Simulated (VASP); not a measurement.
# YSb (Fm-3m) in VASP: further runs, part 2 of 2

VASP 6.6.1.

## (3) Single point, r2SCAN (28.13 Å³/atom)

This run uses another cell than the first one, of 28.13 Å³/atom.

Contents of POSCAR:

```
YSb
1.0
    0.0000000000      3.0413141069      3.0413141069
    3.0413141069      0.0000000000      3.0413141069
    3.0413141069      3.0413141069      0.0000000000
Y Sb
1 1
Direct
    0.5000000000      0.5000000000      0.5000000000
    0.0000000000      0.0000000000      0.0000000000
```

Contents of INCAR.step1:

```
PREC     = Accurate       # precision mode
ENCUT    = 520            # plane-wave cutoff, eV
ISMEAR   = 0              # smearing method
SIGMA    = 0.1            # smearing width, eV
LREAL    = False          # projectors in reciprocal space
LASPH    = True           # aspherical terms in the spheres
NELM     = 60             # most SCF steps
NBANDS   = 15             # bands
GGA      = PE             # functional
ALGO     = Normal         # electronic algorithm
EDIFF    = 1E-4           # SCF threshold, eV
LWAVE    = True           # write WAVECAR
LCHARG   = False          # write CHGCAR
```

Contents of INCAR.step2:

```
PREC     = Accurate       # precision mode
ENCUT    = 520            # plane-wave cutoff, eV
EDIFF    = 1E-7           # SCF threshold, eV
ISMEAR   = 0              # smearing method
SIGMA    = 0.1            # smearing width, eV
LREAL    = False          # projectors in reciprocal space
LASPH    = True           # aspherical terms in the spheres
NELM     = 60             # most SCF steps
ALGO     = Normal         # electronic algorithm
ISIF     = 2              # what is computed and relaxed
LWAVE    = False          # write WAVECAR
LCHARG   = True           # write CHGCAR
METAGGA  = R2SCAN         # meta-GGA
LMIXTAU  = True         
LELF     = True           # ELF
LVHAR    = True         
NBANDS   = 15             # bands
ISTART   = 1
```

Contents of KPOINTS:

```
Automatic mesh
0
Gamma
  12 12 12
```

Potentials or basis: VASP PAW PBE potentials, release 64 (Y_sv, Sb).

Run with:

```sh
cat potpaw_PBE.64/Y_sv/POTCAR potpaw_PBE.64/Sb/POTCAR > POTCAR
cp INCAR.step1 INCAR
mpirun -np 1 vasp_std > vasp.out
cp INCAR.step2 INCAR
mpirun -np 1 vasp_std > vasp.out
```

OUTCAR:

```text
PREC = Accurate
   ENCUT = 520
   EDIFF = 1E-7
   ISMEAR = 0
   LREAL = False
   LASPH = True
   NELM = 60
   ISIF = 2
   METAGGA = R2SCAN
   ISTART = 1

 ion  position               nearest neighbor table
   1  0.500  0.500  0.500-   2 3.04   2 3.04   2 3.04   2 3.04   2 3.04   2 3.04
   2  0.000  0.000  0.000-   1 3.04   1 3.04   1 3.04   1 3.04   1 3.04   1 3.04

  LATTYP: Found a face centered cubic cell.
 ALAT       =     6.0826282138

  Lattice vectors:

 A1 = (   0.0000000000,   3.0413141069,   3.0413141069)
 A2 = (   3.0413141069,   0.0000000000,   3.0413141069)
 A3 = (   3.0413141069,   3.0413141069,   0.0000000000)

Analysis of symmetry for initial positions (statically):
=====================================================================
 Subroutine PRICEL returns:
 Original cell was already a primitive cell.

 Routine SETGRP: Setting up the symmetry group for a
 face centered cubic supercell.

 Subroutine GETGRP returns: Found 48 space group operations
 (whereof 48 operations were pure point group operations)
 out of a pool of 48 trial point group operations.

The static configuration has the point symmetry O_h .

Analysis of symmetry for dynamics (positions and initial velocities):
[... 177 lines left out ...]
     10       6.8615      0.00000
     11       6.8615      0.00000
     12       7.4393      0.00000
     13       7.4393      0.00000
     14      10.7345      0.00000
[... 401 lines left out ...]
      2     -18.1490      2.00000
      3     -18.0585      2.00000
      4     -18.0388      2.00000
      5      -3.3080      2.00000
      6       1.4004      2.00000
      7       3.2953      2.00000
      8       3.6187      2.00000
      9       8.4246      0.00000
     10       8.7650      0.00000
     11       8.8801      0.00000
     12      10.5910      0.00000
     13      11.0728      0.00000
     14      11.6595      0.00000
     15      14.0973      0.00000

 [... further k-points ...]

------------------------ aborting loop because EDIFF is reached ----------------------------------------

  FORCE on cell =-STRESS in cart. coord.  units (eV):
  Direction    XX          YY          ZZ          XY          YZ          ZX
  --------------------------------------------------------------------------------------
  -------------------------------------------------------------------------------------
  Total        1.5761951      1.5761951      1.5761951      0.0000000     -0.0000000      0.0000000
  in kB       44.8855676     44.8855676     44.8855676      0.0000000     -0.0000000      0.0000000
  external PRESSURE =      44.8855676 kB  Pullay stress =       0.0000000 kB

 VOLUME and BASIS-vectors are now :
 -----------------------------------------------------------------------------
  energy-cutoff  :      520.00
  volume of cell :       56.26
      direct lattice vectors                 reciprocal lattice vectors
     0.000000000  3.041314107  3.041314107    -0.164402618  0.164402618  0.164402618
     3.041314107  0.000000000  3.041314107     0.164402618 -0.164402618  0.164402618
     3.041314107  3.041314107  0.000000000     0.164402618  0.164402618 -0.164402618

 POSITION                                       TOTAL-FORCE (eV/Angst)
 -----------------------------------------------------------------------------------
      3.04131      3.04131      3.04131        -0.000000      0.000000      0.000000
      0.00000      0.00000      0.00000         0.000000     -0.000000     -0.000000
 -----------------------------------------------------------------------------------
    total drift:                               -0.000000     -0.000000      0.000000

  FREE ENERGIE OF THE ION-ELECTRON SYSTEM (eV)
  ---------------------------------------------------
  free  energy   TOTEN  =       -48.7430666054 eV

  energy  without entropy=      -48.7417088598  energy(sigma->0) =      -48.74238773
```

OUTCAR.step1:

```text
PREC = Accurate
   ENCUT = 520
   ISMEAR = 0
   LREAL = False
   LASPH = True
[... 653 lines left out ...]
      3.04131      3.04131      3.04131         0.000000      0.000000     -0.000000
      0.00000      0.00000      0.00000        -0.000000     -0.000000      0.000000
 -----------------------------------------------------------------------------------
    total drift:                               -0.000000     -0.000000      0.000000

  FREE ENERGIE OF THE ION-ELECTRON SYSTEM (eV)
  ---------------------------------------------------
  free  energy   TOTEN  =       -12.8759386695 eV

  energy  without entropy=      -12.8745355646  energy(sigma->0) =      -12.87523712
```

OSZICAR.step1:

```text
N       E                     dE             d eps       ncg     rms          rms(c)
DAV:   1     0.550090850966E+02    0.55009E+02   -0.69526E+03  2168   0.925E+02
DAV:   2    -0.946306179346E+01   -0.64472E+02   -0.60950E+02  2924   0.209E+02
DAV:   3    -0.134541298087E+02   -0.39911E+01   -0.39507E+01  3539   0.373E+01
DAV:   4    -0.135874375404E+02   -0.13331E+00   -0.13327E+00  2729   0.596E+00
DAV:   5    -0.135897027683E+02   -0.22652E-02   -0.22651E-02  3087   0.686E-01    0.270E+01
DAV:   6    -0.129348252954E+02    0.65488E+00   -0.80830E-01  2414   0.527E+00    0.191E+01
DAV:   7    -0.129049326541E+02    0.29893E-01   -0.58240E-01  3035   0.447E+00    0.349E+00
DAV:   8    -0.128772475999E+02    0.27685E-01   -0.15469E-01  2321   0.249E+00    0.427E-01
DAV:   9    -0.128759011494E+02    0.13465E-02   -0.97926E-03  2405   0.711E-01    0.197E-01
DAV:  10    -0.128759386695E+02   -0.37520E-04   -0.41659E-04  2903   0.151E-01
   1 F= -.12875939E+02 E0= -.12875237E+02  d E =-.140310E-02
```

Run time: 3.5 min. Hardware: 1 thread of Intel Xeon Platinum 8488C (Sapphire Rapids), shared host; peak memory 0.23 GiB.

Results:

```yaml
Free_energy: -48.7431 eV
Pressure: 4.5 GPa
Band_gap_on_the_k_mesh: zero (bands 8 and 9 overlap by 1.11 eV)
```

Levels at points of the mesh, in eV from the Fermi level:
| k point | band 5 | band 6 | band 7 | band 8 | band 9 | band 10 | band 11 | band 12 |
| --- | --- | --- | --- | --- | --- | --- | --- | --- |
| (0.00, 0.00, 0.00) | -10.60 | 0.64 | 0.64 | 0.64 | 1.21 | 1.21 | 1.21 | 1.79 |
| (0.50, 0.00, 0.00) | -8.91 | -4.64 | -2.12 | -2.12 | 3.26 | 3.26 | 3.61 | 3.75 |
| (0.50, 0.50, 0.00) | -9.30 | -3.29 | -0.97 | -0.97 | -0.47 | 2.71 | 3.48 | 4.02 |

Caveat: the cell stands under pressure; the PAW data sets were made with another functional, which shifts forces and pressure a little; spin-orbit coupling is left out, which moves the levels of the heavy elements.

## (4) Single point, r2SCAN (29.03 Å³/atom)

This run uses another cell than the first one, of 29.03 Å³/atom.

Contents of POSCAR:

```
YSb
1.0
    0.0000000000      3.0733302924      3.0733302924
    3.0733302924      0.0000000000      3.0733302924
    3.0733302924      3.0733302924      0.0000000000
Y Sb
1 1
Direct
    0.5000000000      0.5000000000      0.5000000000
    0.0000000000      0.0000000000      0.0000000000
```

Contents of INCAR.step1:

```
ALGO = Normal
EDIFF = 1E-4
ENCUT = 520
GGA = PE
ISMEAR = 0
LASPH = True
LCHARG = False
LREAL = False
LWAVE = True
NBANDS = 15
NELM = 80
PREC = Accurate
SIGMA = 0.1
```

Contents of INCAR.step2:

```
ALGO = Normal
EDIFF = 1E-6
ENCUT = 520
ISIF = 2
ISMEAR = 0
ISTART = 1
LASPH = True
LCHARG = True
LELF = True
LMIXTAU = True
LREAL = False
LVHAR = True
LWAVE = False
METAGGA = R2SCAN
NBANDS = 15
NELM = 80
PREC = Accurate
SIGMA = 0.1
```

Contents of KPOINTS:

```
k-points
0
Gamma
  12 12 12
```

Potentials or basis: VASP PAW PBE potentials, release 64 (Y_sv, Sb).

Run with:

```sh
cat potpaw_PBE.64/Y_sv/POTCAR potpaw_PBE.64/Sb/POTCAR > POTCAR
cp INCAR.step1 INCAR
mpirun -np 1 vasp_std > vasp.out
cp INCAR.step2 INCAR
mpirun -np 1 vasp_std > vasp.out
```

OUTCAR:

```text
EDIFF = 1E-6
   ENCUT = 520
   ISIF = 2
   ISMEAR = 0
   ISTART = 1
   LASPH = True
   LREAL = False
   METAGGA = R2SCAN
   NELM = 80
   PREC = Accurate

 ion  position               nearest neighbor table
   1  0.500  0.500  0.500-   2 3.07   2 3.07   2 3.07   2 3.07   2 3.07   2 3.07
   2  0.000  0.000  0.000-   1 3.07   1 3.07   1 3.07   1 3.07   1 3.07   1 3.07

  LATTYP: Found a face centered cubic cell.
 ALAT       =     6.1466605848

  Lattice vectors:

 A1 = (   0.0000000000,   3.0733302924,   3.0733302924)
 A2 = (   3.0733302924,   0.0000000000,   3.0733302924)
 A3 = (   3.0733302924,   3.0733302924,   0.0000000000)

Analysis of symmetry for initial positions (statically):
=====================================================================
 Subroutine PRICEL returns:
 Original cell was already a primitive cell.

 Routine SETGRP: Setting up the symmetry group for a
 face centered cubic supercell.

 Subroutine GETGRP returns: Found 48 space group operations
 (whereof 48 operations were pure point group operations)
 out of a pool of 48 trial point group operations.

The static configuration has the point symmetry O_h .

[... 174 lines left out ...]
      6       5.9717      0.00000
      7       5.9717      0.00000
      8       5.9717      0.00000
      9       6.6108      0.00000
     10       6.6108      0.00000
     11       6.6108      0.00000
     12       7.1425      0.00000
     13       7.1425      0.00000
     14      10.1816      0.00000
[... 401 lines left out ...]
      2     -18.5001      2.00000
      3     -18.4227      2.00000
      4     -18.4057      2.00000
      5      -3.5277      2.00000
      6       1.2393      2.00000
      7       3.0929      2.00000
      8       3.4114      2.00000
      9       8.1064      0.00000
     10       8.4355      0.00000
     11       8.5284      0.00000
     12      10.1835      0.00000
     13      10.6691      0.00000
     14      11.2253      0.00000
     15      13.6181      0.00000

 [... further k-points ...]

------------------------ aborting loop because EDIFF is reached ----------------------------------------

  FORCE on cell =-STRESS in cart. coord.  units (eV):
  Direction    XX          YY          ZZ          XY          YZ          ZX
  --------------------------------------------------------------------------------------
  -------------------------------------------------------------------------------------
  Total        0.7631006      0.7631006      0.7631006     -0.0000000     -0.0000000      0.0000000
  in kB       21.0588517     21.0588517     21.0588517     -0.0000000     -0.0000000      0.0000000
  external PRESSURE =      21.0588517 kB  Pullay stress =       0.0000000 kB

 VOLUME and BASIS-vectors are now :
 -----------------------------------------------------------------------------
  energy-cutoff  :      520.00
  volume of cell :       58.06
      direct lattice vectors                 reciprocal lattice vectors
     0.000000000  3.073330292  3.073330292    -0.162689966  0.162689966  0.162689966
     3.073330292  0.000000000  3.073330292     0.162689966 -0.162689966  0.162689966
     3.073330292  3.073330292  0.000000000     0.162689966  0.162689966 -0.162689966

 POSITION                                       TOTAL-FORCE (eV/Angst)
 -----------------------------------------------------------------------------------
      3.07333      3.07333      3.07333        -0.000000     -0.000000      0.000000
      0.00000      0.00000      0.00000         0.000000      0.000000     -0.000000
 -----------------------------------------------------------------------------------
    total drift:                               -0.000000     -0.000000      0.000000

  FREE ENERGIE OF THE ION-ELECTRON SYSTEM (eV)
  ---------------------------------------------------
  free  energy   TOTEN  =       -48.7798403936 eV

  energy  without entropy=      -48.7782836135  energy(sigma->0) =      -48.77906200
```

OUTCAR.step1:

```text
EDIFF = 1E-4
   ENCUT = 520
   GGA = PE
   ISMEAR = 0
   LASPH = True
[... 652 lines left out ...]
 -----------------------------------------------------------------------------------
      3.07333      3.07333      3.07333        -0.000000      0.000000      0.000000
      0.00000      0.00000      0.00000         0.000000     -0.000000     -0.000000
 -----------------------------------------------------------------------------------
    total drift:                               -0.000000     -0.000000      0.000000

  FREE ENERGIE OF THE ION-ELECTRON SYSTEM (eV)
  ---------------------------------------------------
  free  energy   TOTEN  =       -12.9083160649 eV

  energy  without entropy=      -12.9070542920  energy(sigma->0) =      -12.90768518
```

OSZICAR.step1:

```text
N       E                     dE             d eps       ncg     rms          rms(c)
DAV:   1     0.535643210153E+02    0.53564E+02   -0.69889E+03  2160   0.931E+02
DAV:   2    -0.967818027325E+01   -0.63243E+02   -0.59613E+02  2997   0.206E+02
DAV:   3    -0.135774987243E+02   -0.38993E+01   -0.38589E+01  3591   0.359E+01
DAV:   4    -0.136698736661E+02   -0.92375E-01   -0.92330E-01  2730   0.506E+00
DAV:   5    -0.136714644579E+02   -0.15908E-02   -0.15907E-02  3073   0.607E-01    0.256E+01
DAV:   6    -0.129701436440E+02    0.70132E+00   -0.85720E-01  2476   0.535E+00    0.184E+01
DAV:   7    -0.129358514188E+02    0.34292E-01   -0.59297E-01  3007   0.446E+00    0.384E+00
DAV:   8    -0.129099798712E+02    0.25872E-01   -0.15139E-01  2335   0.245E+00    0.425E-01
DAV:   9    -0.129082759409E+02    0.17039E-02   -0.10336E-02  2412   0.722E-01    0.197E-01
DAV:  10    -0.129083160649E+02   -0.40124E-04   -0.47676E-04  2834   0.162E-01
   1 F= -.12908316E+02 E0= -.12907685E+02  d E =-.126177E-02
```

It took 3.2 min on 1 thread of Intel Xeon Platinum 8488C (Sapphire Rapids), shared host; peak memory 0.25 GiB.

Results:

```yaml
Free_energy: -48.7798 eV
Pressure: 2.1 GPa
Band_gap_on_the_k_mesh: zero (bands 8 and 9 overlap by 0.98 eV)
```

Caveat: the PAW data sets were made with another functional, which shifts forces and pressure a little; spin-orbit coupling is left out, which moves the levels of the heavy elements.

## (5) Single point, r2SCAN (30.82 Å³/atom)

This run uses another cell than the first one, of 30.82 Å³/atom.

Contents of POSCAR:

```
YSb
1.0
    0.0000000000      3.1354345054      3.1354345054
    3.1354345054      0.0000000000      3.1354345054
    3.1354345054      3.1354345054      0.0000000000
Y Sb
1 1
Direct
    0.5000000000      0.5000000000      0.5000000000
    0.0000000000      0.0000000000      0.0000000000
```

Contents of INCAR.step1:

```
SYSTEM = YSb
PREC = Accurate
ENCUT = 520
ISMEAR = 0
SIGMA = 0.1
LREAL = .FALSE.
LASPH = .TRUE.
NELM = 80
NBANDS = 15
GGA = PE
ALGO = Normal
EDIFF = 1E-4
LWAVE = .TRUE.
LCHARG = .FALSE.
```

Contents of INCAR.step2:

```
SYSTEM = YSb
PREC = Accurate
ENCUT = 520
EDIFF = 1E-6
ISMEAR = 0
SIGMA = 0.1
LREAL = .FALSE.
LASPH = .TRUE.
NELM = 80
ALGO = Normal
ISIF = 2
LWAVE = .FALSE.
LCHARG = .FALSE.
METAGGA = R2SCAN
LMIXTAU = .TRUE.
NBANDS = 15
ISTART = 1
```

Contents of KPOINTS:

```
Automatic mesh
0
G
  12 12 12
  0 0 0
```

Run with:

```sh
cat potpaw_PBE.64/Y_sv/POTCAR potpaw_PBE.64/Sb/POTCAR > POTCAR
cp INCAR.step1 INCAR
mpirun -np 1 vasp_std > vasp.out
cp INCAR.step2 INCAR
mpirun -np 1 vasp_std > vasp.out
```

Run time: 4.7 min. Hardware: 1 thread of Intel Xeon Platinum 8488C (Sapphire Rapids), shared host; peak memory 0.27 GiB.

Results (log left out):

```
Free energy            : -48.7826 eV
Pressure               : -1.7 GPa
Band gap on the k mesh : zero (bands 8 and 9 overlap by 0.74 eV)
```

Levels at points of the mesh, in eV from the Fermi level:
```tsv
k point	band 4	band 5	band 6	band 7	band 8	band 9	band 10	band 11	band 12	band 13
(0.00, 0.00, 0.00)	-24.04	-10.26	0.44	0.44	0.44	1.19	1.19	1.19	1.63	1.64
(0.50, 0.00, 0.00)	-24.05	-8.85	-4.36	-2.00	-2.00	2.98	2.98	3.25	3.53	6.07
(0.50, 0.50, 0.00)	-24.07	-9.11	-3.18	-1.05	-1.05	-0.30	2.44	2.98	3.63	3.63
```

Caveat: the PAW data sets were made with another functional, which shifts forces and pressure a little; spin-orbit coupling is left out, which moves the levels of the heavy elements.

## (6) Overview

```tsv
cell	k mesh	gap on the mesh (eV)	pressure (GPa)
a = 4.377 Å, angles 60.0°, 2 atoms	6 × 6 × 6	none	1.1
a = 4.301 Å, angles 60.0°, 2 atoms	12 × 12 × 12	none	4.5
a = 4.346 Å, angles 60.0°, 2 atoms	12 × 12 × 12	none	2.1
a = 4.434 Å, angles 60.0°, 2 atoms	12 × 12 × 12	none	-1.7
```

Alike in all rows: task single point; level r2SCAN; potentials or basis VASP PAW PBE potentials, release 64 (Y_sv, Sb); no spin polarisation; cutoff (eV) 520; smearing gaussian 0.1 eV.

Caveats: the PAW data sets were made with another functional, which shifts forces and pressure a little; spin-orbit coupling is left out, which moves the levels of the heavy elements; the cell stands under pressure (at least some runs).

Total energies depend on the potentials used, so only differences within one code and one set of settings carry meaning.
